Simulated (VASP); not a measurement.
# CoPd3 (Pm-3m) in VASP: single point with LDA

Aim: the single point of CoPd3 with LDA.

Everything below comes from runs of VASP 6.6.1. Logs are shortened: lines on timing, memory, paths and dates and some standing lists are left out, and cuts for length are marked.

## (1) The cell of the first run

Symmetry: Pm-3m, No. 221, cubic system. Conventional cell: a = 3.850 Å, b = 3.850 Å, c = 3.850 Å, α = 90.00°, β = 90.00°, γ = 90.00°. Within 3.6 Å of Co (site symmetry m-3m) lie 12 Pd at 2.72 Å. Pd (site symmetry 4/mmm) has 4 Co at 2.72 Å and 8 Pd at 2.72 Å within 3.6 Å.

## (2) Single point, LDA, collinear spin, ferromagnetic start

The input, INCAR:

```
PREC = Accurate
ENCUT = 520
EDIFF = 1E-6
ISMEAR = -1
SIGMA = 0.05
LREAL = False
LASPH = True
NELM = 150
ALGO = Normal
ISIF = 2
LWAVE = False
LCHARG = True
ISPIN = 2
MAGMOM = 2 0 0 0
LORBIT = 11
LMAXMIX = 4
LELF = True
LVHAR = True
NBANDS = 32
```

The input, KPOINTS:

```
Automatic mesh
0
Gamma
  10 10 10
```

The input, POSCAR:

```
CoPd3
1.0
    3.8503748500      0.0000000000      0.0000000000
    0.0000000000      3.8503748500      0.0000000000
    0.0000000000      0.0000000000      3.8503748500
Co Pd
1 3
Direct
    0.0000000000      0.0000000000      0.0000000000
    0.0000000000      0.5000000000      0.5000000000
    0.5000000000      0.0000000000      0.5000000000
    0.5000000000      0.5000000000      0.0000000000
```

Potentials or basis: VASP PAW LDA potentials, release 64 (Co, Pd).

On the command line:

```sh
cat potpaw_LDA.64/Co/POTCAR potpaw_LDA.64/Pd/POTCAR > POTCAR
mpirun -np 1 vasp_std > vasp.out
```

OUTCAR:

```text
PREC = Accurate
   ENCUT = 520
   EDIFF = 1E-6
   ISMEAR = -1
   LREAL = False
   LASPH = True
   NELM = 150
   ISIF = 2
   ISPIN = 2
   LORBIT = 11

 ion  position               nearest neighbor table
   1  0.000  0.000  0.000-   2 2.72   3 2.72   4 2.72   2 2.72   3 2.72   2 2.72   4 2.72   2 2.72
                             3 2.72   4 2.72   3 2.72   4 2.72
   2  0.000  0.500  0.500-   1 2.72   3 2.72   4 2.72   1 2.72   4 2.72   1 2.72   3 2.72   1 2.72
                             3 2.72   4 2.72   4 2.72   3 2.72
   3  0.500  0.000  0.500-   1 2.72   2 2.72   4 2.72   1 2.72   4 2.72   2 2.72   4 2.72   4 2.72
                             1 2.72   2 2.72   1 2.72   2 2.72
   4  0.500  0.500  0.000-   1 2.72   2 2.72   3 2.72   2 2.72   3 2.72   1 2.72   3 2.72   3 2.72
                             1 2.72   2 2.72   2 2.72   1 2.72

  LATTYP: Found a simple cubic cell.
 ALAT       =     3.8503748500

  Lattice vectors:

 A1 = (   3.8503748500,   0.0000000000,   0.0000000000)
 A2 = (   0.0000000000,   3.8503748500,   0.0000000000)
 A3 = (   0.0000000000,   0.0000000000,   3.8503748500)

Analysis of symmetry for initial positions (statically):
=====================================================================
 Subroutine PRICEL returns:
 Original cell was already a primitive cell.

 Routine SETGRP: Setting up the symmetry group for a
 simple cubic supercell.

 Subroutine GETGRP returns: Found 48 space group operations
 (whereof 48 operations were pure point group operations)
 out of a pool of 48 trial point group operations.

The static configuration has the point symmetry O_h .

Analysis of symmetry for dynamics (positions and initial velocities):
=====================================================================
 Subroutine PRICEL returns:
 Original cell was already a primitive cell.

 Routine SETGRP: Setting up the symmetry group for a
 simple cubic supercell.

 Subroutine GETGRP returns: Found 48 space group operations
 (whereof 48 operations were pure point group operations)
 out of a pool of 48 trial point group operations.

The dynamic configuration has the point symmetry O_h .

Analysis of structural, dynamic, and magnetic symmetry:
=====================================================================
 Subroutine PRICEL returns:
 Original cell was already a primitive cell.

 Routine SETGRP: Setting up the symmetry group for a
 simple cubic supercell.

 Subroutine GETGRP returns: Found 48 space group operations
 (whereof 48 operations were pure point group operations)
 out of a pool of 48 trial point group operations.

The overall configuration has the point symmetry O_h .

[... 131 lines left out ...]
   LEPSILON=     F    determine dielectric tensor
   LRPA    =     F    only Hartree local field effects (RPA)
 spin polarized calculation
  energy-cutoff  :      520.00
  volume of cell :       57.08
 maximum number of plane-waves:      1568
 NGX is ok and might be reduce to    30
   NGX = 15   NGY = 15   NGZ = 15

 number of electron      39.0000015 magnetization       2.9086065

 Free energy of the ion-electron system (eV)
  ---------------------------------------------------
  ext. energy  EPLUGINS =         0.00000000
  ---------------------------------------------------
  free energy    TOTEN  =       -27.15970950 eV

  energy without entropy =      -27.10103149  energy(sigma->0) =      -27.13037050

 E-fermi :   9.3838     XC(G=0): -13.3493

 val. band max:        9.3805296816   @ k =   0.1000   0.1000   0.0000
 cond. band min:       9.3857424031   @ k =   0.3000   0.3000   0.0000
 fundamental gap:      0.0052127215
 Fermi energy:         9.3838289101

 spin component 1

 k-point     1 :       0.0000    0.0000    0.0000
  band No.  band energies     occupation
      1       1.7387      1.00000
      2       3.4923      1.00000
      3       4.1559      1.00000
      4       4.1559      1.00000
      5       4.2090      1.00000
      6       4.2090      1.00000
[... 805 lines left out ...]
     30      22.5739      0.00000
     31      22.7265      0.00000

 [... further k-points ...]

 spin component 2

 k-point     1 :       0.0000    0.0000    0.0000
  band No.  band energies     occupation
      1       1.8320      1.00000
      2       3.6399      1.00000
      3       4.4876      1.00000
      4       4.4876      1.00000
      5       4.5050      1.00000
      6       4.5050      1.00000
[... 805 lines left out ...]
     30      22.7394      0.00000
     31      22.8596      0.00000

 [... further k-points ...]

 [bands above 31 left out]

------------------------ aborting loop because EDIFF is reached ----------------------------------------

  FORCE on cell =-STRESS in cart. coord.  units (eV):
  Direction    XX          YY          ZZ          XY          YZ          ZX
  --------------------------------------------------------------------------------------
  -------------------------------------------------------------------------------------
  Total       -4.6263352     -4.6263352     -4.6263352     -0.0000000     -0.0000000      0.0000000
  in kB     -129.8490108   -129.8490108   -129.8490108     -0.0000000     -0.0000000      0.0000000
  external PRESSURE =    -129.8490108 kB  Pullay stress =       0.0000000 kB

 VOLUME and BASIS-vectors are now :
 -----------------------------------------------------------------------------
  energy-cutoff  :      520.00
  volume of cell :       57.08
      direct lattice vectors                 reciprocal lattice vectors
     3.850374850  0.000000000  0.000000000     0.259714973  0.000000000  0.000000000
     0.000000000  3.850374850  0.000000000     0.000000000  0.259714973  0.000000000
     0.000000000  0.000000000  3.850374850     0.000000000  0.000000000  0.259714973

 POSITION                                       TOTAL-FORCE (eV/Angst)
 -----------------------------------------------------------------------------------
      0.00000      0.00000      0.00000         0.000000      0.000000      0.000000
      0.00000      1.92519      1.92519         0.000000      0.000000      0.000000
      1.92519      0.00000      1.92519         0.000000      0.000000      0.000000
      1.92519      1.92519      0.00000         0.000000      0.000000      0.000000
 -----------------------------------------------------------------------------------
    total drift:                                0.000000      0.000000     -0.000000

  FREE ENERGIE OF THE ION-ELECTRON SYSTEM (eV)
  ---------------------------------------------------
  free  energy   TOTEN  =       -27.1597095050 eV

  energy  without entropy=      -27.1010314902  energy(sigma->0) =      -27.13037050

 total charge

# of ion       s       p       d       tot
------------------------------------------
    1        0.401   0.353   7.166   7.921
    2        0.508   0.507   8.465   9.480
    3        0.508   0.507   8.465   9.480
    4        0.508   0.507   8.465   9.480
--------------------------------------------------
tot          1.924   1.873  32.562  36.359

 magnetization (x)

# of ion       s       p       d       tot
------------------------------------------
    1        0.002   0.005   1.950   1.957
    2       -0.008  -0.024   0.346   0.313
    3       -0.008  -0.024   0.346   0.313
    4       -0.008  -0.024   0.346   0.313
--------------------------------------------------
tot         -0.022  -0.068   2.987   2.897
```

OSZICAR:

```text
N       E                     dE             d eps       ncg     rms          rms(c)
DAV:   1     0.270523097173E+03    0.27052E+03   -0.17775E+04  7176   0.129E+03
DAV:   2    -0.184751348158E+02   -0.28900E+03   -0.26889E+03  7576   0.306E+02
DAV:   3    -0.302512776057E+02   -0.11776E+02   -0.11381E+02  8240   0.709E+01
DAV:   4    -0.304508606279E+02   -0.19958E+00   -0.19938E+00  8840   0.837E+00
DAV:   5    -0.304583638312E+02   -0.75032E-02   -0.75027E-02  9512   0.159E+00    0.240E+01
DAV:   6    -0.519256031134E+02   -0.21467E+02   -0.13761E+02  8136   0.146E+02    0.578E+01
DAV:   7    -0.292782283518E+02    0.22647E+02   -0.18934E+01  8808   0.593E+01    0.207E+01
DAV:   8    -0.286371074362E+02    0.64112E+00   -0.12524E+01  9040   0.724E+01    0.177E+01
DAV:   9    -0.274844669995E+02    0.11526E+01   -0.15395E+00 10144   0.139E+01    0.993E+00
DAV:  10    -0.272713765169E+02    0.21309E+00   -0.21976E+00  9392   0.175E+01    0.639E+00
DAV:  11    -0.272096534763E+02    0.61723E-01   -0.99490E-02 10288   0.427E+00    0.396E+00
DAV:  12    -0.271619613008E+02    0.47692E-01   -0.49403E-02  9520   0.397E+00    0.907E-01
DAV:  13    -0.271600954831E+02    0.18658E-02   -0.62143E-03 10456   0.594E-01    0.397E-01
DAV:  14    -0.271598318316E+02    0.26365E-03   -0.60838E-04 10992   0.163E-01    0.219E-01
DAV:  15    -0.271597245995E+02    0.10723E-03   -0.13258E-04 10440   0.140E-01    0.833E-02
DAV:  16    -0.271597099430E+02    0.14657E-04   -0.32758E-05 10888   0.576E-02    0.239E-02
DAV:  17    -0.271597095050E+02    0.43799E-06   -0.17423E-06  5304   0.176E-02
   1 F= -.27159710E+02 E0= -.27130370E+02  d E =-.586780E-01  mag=     2.9093
```

stdout:

```text
POSCAR found type information on POSCAR CoPd
 POSCAR found :  2 types and       4 ions
 scaLAPACK will be used
 LDA part: xc-table for (Slater(with rela. corr.)+CA(PZ))
 , standard interpolation
 POSCAR, INCAR and KPOINTS ok, starting setup
 FFT: planning ... GRIDC
 FFT: planning ... GRID_SOFT
 FFT: planning ... GRID
 WAVECAR not read
 entering main loop
```

Run time: 2.2 min. Hardware: 1 thread of AMD EPYC 9R45 (Zen 5), shared host; peak memory 0.24 GiB.

What came out:

* Free energy: -27.1597 eV
* Pressure: -13.0 GPa
* Net moment: 2.91 μB per cell
* Site moments: Co +1.96; Pd +0.31 μB
* Valence electrons inside the program's atomic spheres: Co 7.92; Pd 9.48
